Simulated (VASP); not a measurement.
Set up this calculation in VASP 6.6.1, as the native input.

| Item | Value |
| --- | --- |
| Task | single point |
| Functional | PBEsol |
| Potentials or basis | VASP PAW PBE potentials, release 64 (Li_sv, Mg) |
| Cutoff | 520 eV |
| k mesh | 8 × 8 × 8 |
| Occupations | fermi-dirac, width 0.1 eV |
| Spin | no spin polarisation |
| Dipole correction | no |
| Further INCAR settings | ALGO = Normal; EDIFF = 1e-06; NBANDS = 10 |

The structure of LiMg lies in POSCAR:

```
LiMg
1.0
    3.4153260000      0.0000000000      0.0000000000
    0.0000000000      3.4153260000      0.0000000000
    0.0000000000      0.0000000000      3.4153260000
Li Mg
1 1
Direct
    0.0000000000      0.0000000000      0.0000000000
    0.5000000000      0.5000000000      0.5000000000
```

One way to write it, as run:

INCAR

```
ALGO     = Normal         # electronic algorithm
EDIFF    = 1E-6           # SCF threshold, eV
ENCUT    = 520            # plane-wave cutoff, eV
GGA      = PS             # functional
ISIF     = 2              # what is computed and relaxed
ISMEAR   = -1             # smearing method
LASPH    = True           # aspherical terms in the spheres
LCHARG   = False          # write CHGCAR
LREAL    = False          # projectors in reciprocal space
LWAVE    = False          # write WAVECAR
NBANDS   = 10             # bands
NELM     = 60             # most SCF steps
PREC     = Accurate       # precision mode
SIGMA    = 0.1            # smearing width, eV
```

KPOINTS

```
k-points
0
Gamma
  8 8 8
```

Potentials or basis: VASP PAW PBE potentials, release 64 (Li_sv, Mg).

Command:

```sh
$ cat potpaw_PBE.64/Li_sv/POTCAR potpaw_PBE.64/Mg/POTCAR > POTCAR
$ mpirun -np 1 vasp_std > vasp.out
```

It used 8.3 s of CPU time on 1 thread of Intel Xeon 6975P-C, on a shared host.
